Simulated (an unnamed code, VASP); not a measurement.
# LiMg: VASP beside the unnamed code, part 2 of 2

Aim: how closely do two programs agree when they are given the same cell, functional and k mesh? The cell is taken from a series of runs on this material, whose earlier steps may have relaxed, scaled, displaced or heated it; both programs get it as it stands.

VASP 6.6.1 and the unnamed code.

So far: Starting point; VASP: relaxation of cell and atoms, PBEsol; the unnamed code: relaxation of cell and atoms, PBEsol; Comparison.

## (5) VASP: zone-centre phonons, PBEsol

Level of this step: PBEsol; plane waves and PAW (Li_sv, Mg) (VASP).

Second derivatives magnify differences that forces hide, and they need a tight electronic threshold.

The input, INCAR:

```
SYSTEM = LiMg
PREC = Accurate
ENCUT = 750
EDIFF = 1E-08
NELM = 120
ISMEAR = 1
SIGMA = 0.15
LREAL = .FALSE.
ALGO = Normal
GGA = PS
NBANDS = 8
LORBIT = 11
LWAVE = .FALSE.
LCHARG = .FALSE.
ISIF = 2
IBRION = 8
LASPH = .TRUE.
GGA_COMPAT = .FALSE.
KPAR = 2
```

The input, POSCAR:

```
LiMg
1.0
    3.4138712483      0.0000000000      0.0000000000
    0.0000000000      3.4138712483      0.0000000000
    0.0000000000      0.0000000000      3.4138712483
Li Mg
1 1
Direct
    0.0000000000      0.0000000000      0.0000000000
    0.5000000000      0.5000000000      0.5000000000
```

The input, KPOINTS:

```
Automatic mesh
0
Gamma
12 12 12
0 0 0
```

The projector-augmented-wave data sets are Li_sv and Mg (PBE family, release 64).

Command:

```sh
mpirun -np 2 vasp_std
```

Numbers of over 12 decimals in the logs are rounded to 6 here.

Log:

```text
[banner, memory and clock lines left out]
running    2 mpi-ranks, on    1 nodes
[...]
[... a notice as in an earlier step ...]

 LDA part: xc-table for (Slater+PW92), standard interpolation
 POSCAR, INCAR and KPOINTS ok, starting setup
[...]
entering main loop
       N       E                     dE             d eps       ncg     rms          rms(c)
DAV:   1     0.147837550004E+01    0.14784E+01   -0.16448E+03  1344   0.573E+02
DAV:   2    -0.368223381684E+01   -0.51606E+01   -0.49892E+01  1840   0.586E+01
DAV:   3    -0.385848156468E+01   -0.17625E+00   -0.17536E+00  1896   0.876E+00
DAV:   4    -0.386582434834E+01   -0.73428E-02   -0.73259E-02  1960   0.148E+00
[...]
DAV:  11    -0.380955224802E+01    0.60136E-07   -0.51671E-08  1952   0.195E-03    0.372E-04
DAV:  12    -0.380955223653E+01    0.11496E-07   -0.33389E-09  1224   0.425E-04    0.814E-05
DAV:  13    -0.380955223348E+01    0.30454E-08   -0.42571E-10   960   0.178E-04
   1 F= -.38095522E+01 E0= -.38099891E+01  d E =0.131068E-02
[...]
RMM:  13    -0.176178620875E+00   -0.67909E-09    0.88398E-08  6749   0.117E-05    0.335E-07
 first order change of Fermi-energy   0.34352E-04
 force on displaced ion       1 direction 1 :  -2.097  -0.000  -0.000
 Linear response progress:
  Degree of freedom:   2/  2
       N       E                     dE             d eps       ncg     rms          rms(c)
RMM:   1    -0.166938752635E-02   -0.16694E-02    0.29285E-04  5889   0.407E-01
RMM:   2    -0.170349209746E-02   -0.34105E-04   -0.16474E-04  6250   0.551E-02    0.160E-02
RMM:   3    -0.170674469936E-02   -0.32526E-05   -0.13558E-05  6901   0.178E-02    0.103E-02
RMM:   4    -0.171295856876E-02   -0.62139E-05   -0.25803E-06  6226   0.163E-02    0.875E-04
RMM:   5    -0.171192749630E-02    0.10311E-05   -0.35399E-07  6901   0.418E-03    0.262E-04
RMM:   6    -0.171190898106E-02    0.18515E-07   -0.41922E-08  7120   0.154E-03    0.122E-04
RMM:   7    -0.171205779307E-02   -0.14881E-06   -0.33581E-08  6985   0.256E-04    0.431E-05
RMM:   8    -0.171219872118E-02   -0.14093E-06   -0.31679E-08  7085   0.109E-04    0.416E-06
RMM:   9    -0.171220004743E-02   -0.13262E-08   -0.16079E-08  7562   0.279E-05    0.128E-06
 first order change of Fermi-energy  -0.23108E-04
 force on displaced ion       2 direction 1 :  -2.102   0.000  -0.000
 Linear response finished
```

From OUTCAR (step 5):

```text
  Total       -0.0183890     -0.0183890     -0.0183890      0.0000000     -0.0000000      0.0000000
  in kB       -0.7405057     -0.7405057     -0.7405057      0.0000000     -0.0000000      0.0000000
  external PRESSURE =      -0.7405057 kB  Pullay stress =       0.0000000 kB

 POSITION                                       TOTAL-FORCE (eV/Angst)
 -----------------------------------------------------------------------------------
      0.00000      0.00000      0.00000         0.000000      0.000000      0.000000
      1.70694      1.70694      1.70694         0.000000      0.000000      0.000000
 -----------------------------------------------------------------------------------
    total drift:                                0.000000     -0.000000     -0.000000

[... 1 part as in an earlier step ...]

[... 1 further part left out ...]
```

## (6) the unnamed code: zone-centre phonons, PBEsol

The same cell, functional, mesh and smearing now go to the unnamed code, which takes its cutoff from its data sets.

The cell is taken from a series of runs on this material, whose earlier steps may have relaxed, scaled, displaced or heated it; both programs get it as it stands.

The input, input.yaml:

```yaml
crystal:
  lattice:
    - [3.4138712483, 0.0, 0.0]
    - [0.0, 3.4138712483, 0.0]
    - [0.0, 0.0, 3.4138712483]
  atoms:
    - { symbol: Li, position: [0.0, 0.0, 0.0] }
    - { symbol: Mg, position: [0.5, 0.5, 0.5] }
kpoints:
  mp_grid: { grid: [12, 12, 12] }
hamiltonian:
  xc: pbesol
scf:
  occupations: { method: methfessel_paxton, width: 0.15 }
output:
  eigenvalues: true
phonons:
  method: dfpt
```

Command:

```sh
dft run input.yaml --threads 4 --pin off --max-ram 7168MiB --backend cpu --events-out ev --progress --plain --runs-dir out
```

Log:

```text
[...]
Crystal: 2 atoms, lattice volume = 39.787 Å³
Basis set: ecut = 420 eV, 751 PW (Γ), exchange–correlation on 48×48×48 points (8 copies of the dense FFT grid, shifted against one another)
Bands: 11, of which v1, the nominal top of the filled ones, is band 7 counted from 1 (6 counted from 0)
Symmetry: 48 space group operations
k-points: 196 of 1728 (irreducible under 8 space group operations, time reversal used)
[...]
k mesh reduced under 8 symmetry operations, with k and −k counted as one. Each operation leaves every solved perturbation unchanged. A smaller set is not used because it would not reduce the number of displacements times k-points to solve
  ASR residual: 1.623e-5 → 0.000e0 eV/Å²; symmetrization residual: 8.067e-7 eV/Å²
  ASR residual per site (eV/Å²): 9.09e-6 1.62e-5
  Γ frequencies (cm⁻¹): 0.00 0.00 0.00 324.70 324.70 324.70
  non-analytic LO–TO correction: not included (Born effective charges unavailable; polar crystals: no LO–TO splitting at Γ)
[key lines of the parts left out:]
SCF converged after 7 iterations
Free energy (F): -2115.169276 eV
Fermi energy:    3.787122 eV
```

It took 4 s on 4 threads of Arm Neoverse V2, shared host; peak memory 0.48 GiB.

## (7) Comparison

What differs besides the data sets and the points named for the pairs above, as far as they apply: the data sets hold 13 valence electrons in the unnamed code (on its default PAW (the set named soft_2) files) and 5 in VASP. Total energies have different zeros and are not compared.

The two programs side by side:

| quantity | unnamed code | VASP | difference |
| --- | --- | --- | --- |
| optical mode 1 to 3 (cm⁻¹) | 324.7 | 323.8 | +0.28 % |

Modes are paired by rising frequency, not by their patterns, so a pair may set unlike modes beside each other; they are those without the splitting of longitudinal modes.

## (8) Outcome

```json
{
  "difference in volume (relaxation of cell and atoms, PBEsol)": "0.38 %",
  "r.m.s. difference of the optical zone-centre modes, each program's sorted by frequency (zone-centre phonons, PBEsol)": "0.89 cm⁻¹"
}
```

In words: The difference in volume is 0.38 % (relaxation of cell and atoms, PBEsol), within the 1.2 % picked in this series as the mark of a large difference, as far as the stopping tolerances let one tell. The data sets hold unlike numbers of valence electrons (13 in the unnamed code and 5 in VASP), so part of the differences may come from the potentials. How closely two codes agree says nothing of how well the functional describes the real material.

[Lines on the potential files, build, host, timing and source positions are cut from VASP's logs without a mark.]

[Logs are printed without paths, hosts, clocks, repeated set-up lines and the standing remarks that a program may print on its own settings, such as how far it seeks lower states.]

[Hosts, paths, dates, database ids (printed as entryN), source tags and the programs' standing remarks are cut or masked in the printed files.]

[VASP runs that did not converge can be left out without a line of their own.]
